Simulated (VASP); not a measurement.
# YBiO2F2 (P1) in VASP: a series of runs, part 3 of 3

VASP 6.6.1.

## (4) Single point, PBEsol

INCAR reads:

```
SYSTEM = YBiO2F2
PREC = Accurate
ENCUT = 520
EDIFF = 1E-6
ISMEAR = -1
SIGMA = 0.0689
LREAL = Auto
LASPH = .True.
NELM = 120
ALGO = Normal
ISIF = 2
LWAVE = .False.
LCHARG = .True.
GGA = PS
LELF = .True.
LVHAR = .True.
NBANDS = 93
GGA_COMPAT = .False.
ISYM = -1
```

KPOINTS reads:

```
explicit points
4
Reciprocal
  0.25000000   0.25000000   0.25000000 2
  0.25000000   0.25000000   0.75000000 2
  0.25000000   0.75000000   0.25000000 2
  0.25000000   0.75000000   0.75000000 2
```

POSCAR reads:

```
YBiO2F2
1.0
   -3.9544911423     -3.9544911423      0.0000000000
    0.0000000000      0.0000000000      5.6519982757
   -3.9544911423      7.9089822846      0.0000000000
Y Bi O F
3 3 6 6
Direct
    0.6217421943     -0.0155461831      0.3103855732
    0.2976026390      0.0119214474      0.6550534334
   -0.0448442864     -0.0077316018      0.0092520964
    0.1308312451      0.5112161857      0.3601090377
    0.8313742228      0.4862091009      0.6778482752
    0.4412185885      0.4920502209      0.0010102438
    0.4439748639      0.7542404990      0.4717674831
    0.1390800941      0.7224137023      0.8648189810
    0.7882081127      0.7290209230      0.1547207916
    0.3155610389      0.1922118421      0.1449571250
   -0.0496349576      0.2523403105      0.5132126807
    0.5723021206      0.3405347819      0.8026927408
    0.4781057618      0.2257288374      0.4701970325
    0.0925435545      0.1505448088      0.8274185516
    0.7828973578      0.2335980897      0.1725729832
    0.2774006298      0.7644374236      0.1782673526
   -0.0255760677      0.7968682544      0.4936848416
    0.6614052831      0.8029397354      0.8109510304
```

Potentials or basis: VASP PAW PBE potentials, release 64 (Y_sv, Bi_d, O, F).

On the command line:

```bash
$ cat potpaw_PBE.64/Y_sv/POTCAR potpaw_PBE.64/Bi_d/POTCAR potpaw_PBE.64/O/POTCAR potpaw_PBE.64/F/POTCAR > POTCAR
$ mpirun -np 1 vasp_std > vasp.out
```

OUTCAR:

```text
SYSTEM = YBiO2F2
   PREC = Accurate
   ENCUT = 520
   EDIFF = 1E-6
   ISMEAR = -1
   LREAL = Auto
   LASPH = .True.
   NELM = 120
   ISIF = 2
   GGA = PS
   ISYM = -1

 ion  position               nearest neighbor table
   1  0.622  0.984  0.310-  10 2.21  15 2.23  16 2.28  13 2.28   7 2.37  17 2.37   9 2.38  11 2.61
                             3 3.70   6 3.81   4 3.83   3 3.84   6 3.87   4 3.96   2 4.01   2 4.04
   2  0.298  0.012  0.655-  17 2.27  14 2.31  11 2.38  18 2.38  13 2.49  12 2.50   7 2.50   8 2.82
                             4 3.75   4 3.76   5 3.79   5 3.97   6 3.98   5 4.00   3 4.01   1 4.01
   3  0.955  0.992  0.009-  14 2.18  18 2.26  10 2.29  16 2.33   9 2.35  15 2.40   8 2.42  12 3.05
                             1 3.70   1 3.84   6 3.94   6 3.94   5 3.95   5 4.00   4 4.01   2 4.01
   4  0.131  0.511  0.360-   7 2.20  17 2.33  11 2.42  13 2.48  16 2.48   9 2.51  15 2.64   5 3.70
                             2 3.75   2 3.76   1 3.83   1 3.96   3 4.01   1 4.05
   5  0.831  0.486  0.678-  11 2.22  12 2.24   8 2.38  18 2.49  14 2.50  13 2.67  17 2.68   7 2.80
                             6 3.69   4 3.70   2 3.79   3 3.95   2 3.97   3 4.00   2 4.00
   6  0.441  0.492  0.001-   8 2.17  12 2.27  10 2.36   9 2.40  15 2.50  16 2.56  14 2.83   5 3.69
                             1 3.81   1 3.87   3 3.94   3 3.94   2 3.98   3 4.01   3 4.02   2 4.13
   7  0.444  0.754  0.472-   4 2.20   1 2.37   2 2.50   5 2.80
   8  0.139  0.722  0.865-   6 2.17   5 2.38   3 2.42   2 2.82
   9  0.788  0.729  0.155-   3 2.35   1 2.38   6 2.40   4 2.51
  10  0.316  0.192  0.145-   1 2.21   3 2.29   6 2.36
  11  0.950  0.252  0.513-   5 2.22   2 2.38   4 2.42   1 2.61
  12  0.572  0.341  0.803-   5 2.24   6 2.27   2 2.50   3 3.05
  13  0.478  0.226  0.470-   1 2.28   4 2.48   2 2.49   5 2.67
  14  0.093  0.151  0.827-   3 2.18   2 2.31   5 2.50   6 2.83
  15  0.783  0.234  0.173-   1 2.23   3 2.40   6 2.50   4 2.64
  16  0.277  0.764  0.178-   1 2.28   3 2.33   4 2.48   6 2.56
  17  0.974  0.797  0.494-   2 2.27   4 2.33   1 2.37   5 2.68
  18  0.661  0.803  0.811-   3 2.26   2 2.38   5 2.49

IMPORTANT INFORMATION: All symmetrisations will be switched off!
NOSYMM: (Re-)initialisation of all symmetry stuff for point group C_1.

----------------------------------------------------------------------------------------

                                     Primitive cell

  volume of cell :     265.1579

  direct lattice vectors                    reciprocal lattice vectors
    -3.954491142 -3.954491142  0.000000000    -0.168584691 -0.084292345  0.000000000
     0.000000000  0.000000000  5.651998276     0.000000000  0.000000000  0.176928575
    -3.954491142  7.908982285  0.000000000    -0.084292345  0.084292345  0.000000000

  length of vectors
     5.592495006  5.651998276  8.842511011     0.188483414  0.176928575  0.119207378

  position of ions in fractional coordinates (direct lattice)
     0.621742194  0.984453817  0.310385573
     0.297602639  0.011921447  0.655053433
     0.955155714  0.992268398  0.009252096
     0.130831245  0.511216186  0.360109038
     0.831374223  0.486209101  0.677848275
     0.441218589  0.492050221  0.001010244
[... 10 lines left out ...]
     0.974423932  0.796868254  0.493684842
     0.661405283  0.802939735  0.810951030

  ion indices of the primitive-cell ions
   primitive index   ion index
                 1           1
                 2           2
                 3           3
                 4           4
                 5           5
                 6           6
[... 10 lines left out ...]
                17          17
                18          18

----------------------------------------------------------------------------------------

 KPOINTS: explicit points

Read explicit list of k-points.

 Found      4 k-points:

 Following reciprocal coordinates:
            Coordinates               Weight
  0.250000  0.250000  0.250000      0.250000
  0.250000  0.250000  0.750000      0.250000
  0.250000  0.750000  0.250000      0.250000
  0.250000  0.750000  0.750000      0.250000
   k-points           NKPTS =      4   k-points in BZ     NKDIM =      4   number of bands    NBANDS=     93
   number of dos      NEDOS =    301   number of ions     NIONS =     18
   total plane-waves  NPLWV = 123480
   dimension x,y,z NGX =    42 NGY =   42 NGZ =   70
   dimension x,y,z NGXF=    84 NGYF=   84 NGZF=  140
   ions per type =               3   3   6   6
   NGX,Y,Z   is equivalent  to a cutoff of  12.49, 12.35, 13.16 a.u.
   NGXF,Y,Z  is equivalent  to a cutoff of  24.97, 24.71, 26.32 a.u.
 SYSTEM =  YBiO2F2
   PREC   = accura    normal or accurate (medium, high low for compatibility)
   ISTART =      0    job   : 0-new  1-cont  2-samecut
   ICHARG =      2    charge: 1-file 2-atom 10-const
   ISPIN  =      1    spin polarized calculation?
   LNONCOLLINEAR =      F non collinear calculations
   LSORBIT =      F    spin-orbit coupling
   LASPH  =      T    aspherical Exc in radial PAW
   ENCUT  =  520.0 eV  38.22 Ry    6.18 a.u.  10.40 10.51 16.44*2*pi/ulx,y,z
   NELM   =    120;   NELMIN=  2; NELMDL= -5     # of ELM steps
   EDIFF  = 0.1E-05   stopping-criterion for ELM
   LREAL  =      T    real-space projection
   EDIFFG = 0.1E-04   stopping-criterion for IOM
   NSW    =      0    number of steps for IOM
   IBRION =     -1    ionic relax: 0-MD 1-quasi-New 2-CG
   NFREE  =      0    steps in history (QN), initial steepest desc. (CG)
   ISIF   =      2    stress and relaxation
   ISYM   =     -1    0-nonsym 1-usesym 2-fastsym
   POTIM  = 0.5000    time-step for ionic-motion
   TEBEG  =    0.0;   TEEND  =   0.0 temperature during run
   PSTRESS=    0.0 pullay stress
   NELECT =     156.0000    total number of electrons
   NUPDOWN=      -1.0000    fix difference up-down
   EMIN   =  10.00;   EMAX   =-10.00  energy-range for DOS
   EFERMI =   0.00;   METHOD = LEGACY
   ISMEAR =    -1;   SIGMA  =   0.07  broadening in eV -4-tet -1-fermi 0-gaus
   EFERMI_NEDOS =   21; number of points for ismear=-14 and -15
   IALGO  =     38    algorithm
   IMIX   =      4    mixing-type and parameters
     AMIX     =   0.40;   BMIX     =  1.00
     AMIX_MAG =   1.60;   BMIX_MAG =  1.00
  volume/ion in A,a.u.               =      14.73        99.41
  Fermi-wavevector in a.u.,A,eV,Ry     =   1.371771  2.592271 25.602830  1.881755
  Thomas-Fermi vector in A             =   2.497438
   LORBIT       =      0    0 simple, 1 ext, 2 COOP (PROOUT), +10 PAW based schemes
   GGA     = PS    functional components
   LHFCALC =     F    Hartree Fock is set to
   AEXX    =    0.0000 exact exchange contribution
   IVDW    =     0    specifies the selected vdW correction
   LEPSILON=     F    determine dielectric tensor
   LRPA    =     F    only Hartree local field effects (RPA)
 non-spin polarized calculation
  energy-cutoff  :      520.00
  volume of cell :      265.16
 maximum number of plane-waves:      7143
 NGX is ok and might be reduce to    42
   NGX = 21   NGY = 21   NGZ = 33

 number of electron     156.0000011 magnetization

 Free energy of the ion-electron system (eV)
  ---------------------------------------------------
  ext. energy  EPLUGINS =         0.00000000
  ---------------------------------------------------
  free energy    TOTEN  =      -124.86320892 eV

  energy without entropy =     -124.86320892  energy(sigma->0) =     -124.86320892

 E-fermi :   5.4060     XC(G=0): -10.5400

 val. band max:        3.9919685933   @ k =   0.2500   0.7500   0.7500
 cond. band min:       6.7879448949   @ k =   0.2500   0.7500   0.7500
 fundamental gap:      2.7959763015
 Fermi energy:         5.4059731548

 k-point     1 :       0.2500    0.2500    0.2500
  band No.  band energies     occupation
      1     -38.0950      2.00000
      2     -37.2631      2.00000
      3     -36.8571      2.00000
      4     -20.5636      2.00000
      5     -20.2294      2.00000
      6     -19.6965      2.00000
[... 361 lines left out ...]
     89       9.1002      0.00000
     90       9.2995      0.00000
 [bands above 90 left out]

------------------------ aborting loop because EDIFF is reached ----------------------------------------

  FORCE on cell =-STRESS in cart. coord.  units (eV):
  Direction    XX          YY          ZZ          XY          YZ          ZX
  --------------------------------------------------------------------------------------
  -------------------------------------------------------------------------------------
  Total       -5.2388991     -5.1778693     -3.8450394     -1.7437648     -0.1883587      1.0932038
  in kB      -31.6552777    -31.2865140    -23.2330852    -10.5364422     -1.1381298      6.6055230
  external PRESSURE =     -28.7249590 kB  Pullay stress =       0.0000000 kB

 VOLUME and BASIS-vectors are now :
 -----------------------------------------------------------------------------
  energy-cutoff  :      520.00
  volume of cell :      265.16
      direct lattice vectors                 reciprocal lattice vectors
    -3.954491142 -3.954491142  0.000000000    -0.168584691 -0.084292345  0.000000000
     0.000000000  0.000000000  5.651998276     0.000000000  0.000000000  0.176928575
    -3.954491142  7.908982285  0.000000000    -0.084292345  0.084292345  0.000000000

 POSITION                                       TOTAL-FORCE (eV/Angst)
 -----------------------------------------------------------------------------------
     -3.68609     -0.00384      5.56413         0.516234      0.690382      0.032986
     -3.76727      4.00394      0.06738        -0.474960     -0.646259      0.267822
     -3.81374     -3.70398      5.60830        -1.330997      0.342202     -0.941453
     -1.94142      2.33072      2.88939         0.451398     -1.401324     -0.112510
     -5.96821      2.07343      2.74805         0.975641      1.008096      0.827960
     -1.74879     -1.73680      2.78107        -0.929614      0.117196     -0.044898
[... 10 lines left out ...]
     -5.80562      0.05119      4.50390        -0.090150      0.328781     -0.206880
     -5.82242      3.79828      4.53821         0.802950      0.626685      1.253564
 -----------------------------------------------------------------------------------
    total drift:                               -0.014090      0.016240     -0.002200

  FREE ENERGIE OF THE ION-ELECTRON SYSTEM (eV)
  ---------------------------------------------------
  free  energy   TOTEN  =      -124.8632089218 eV

  energy  without entropy=     -124.8632089165  energy(sigma->0) =     -124.86320892
```

Run time: 2.5 min. Hardware: 1 thread of Intel Xeon 6975P-C (Granite Rapids), shared host; peak memory 0.38 GiB.

Results:

- Free energy: -124.8632 eV
- Pressure: -2.9 GPa
- Largest force: 1.908 eV/Å
- Band gap on the k mesh: 2.80 eV

Forces in eV/Å, atoms in the order of the input:
```
Y    0.516  0.690  0.033
Y   -0.475 -0.646  0.268
Y   -1.331  0.342 -0.941
Bi   0.451 -1.401 -0.113
Bi   0.976  1.008  0.828
Bi  -0.930  0.117 -0.045
O   -0.848  1.195  0.015
O    0.740 -0.789 -0.242
O   -0.184  0.481  0.810
O    0.969  0.490  0.699
O   -1.143 -1.323 -0.247
O    0.269 -0.231 -1.875
F    0.143  1.288 -0.077
F    0.409 -0.738  1.087
F   -0.643 -1.097 -0.708
F    0.368 -0.341 -0.538
F   -0.090  0.329 -0.207
F    0.803  0.627  1.254
```

Caveat: the atoms stand as in a frame of molecular dynamics; the PAW data sets were made with another functional, which shifts forces and pressure a little; spin-orbit coupling is left out, which moves the levels of the heavy elements; a shifted mesh leaves out Γ, where band edges can lie. A k mesh can miss the band edges.

## (5) Summary

```csv
cell,gap on the mesh (eV),pressure (GPa),largest force (eV/Å)
"as given, atomic positions A",3.30,-2.9,2.37
"as given, atomic positions B",3.06,-2.4,2.50
"as given, atomic positions C",2.80,-2.9,1.91
```

Alike in all rows: task single point; level PBEsol; potentials or basis VASP PAW PBE potentials, release 64 (Y_sv, Bi_d, O, F); no spin polarisation; k mesh 2 × 2 × 2, shifted; cutoff (eV) 520; smearing fermi-dirac 0.0689 eV.

Caveats: the atoms stand as in a frame of molecular dynamics; the PAW data sets were made with another functional, which shifts forces and pressure a little; spin-orbit coupling is left out, which moves the levels of the heavy elements; a shifted mesh leaves out Γ, where band edges can lie.

Absolute energies hang on the potentials; compare differences alone.
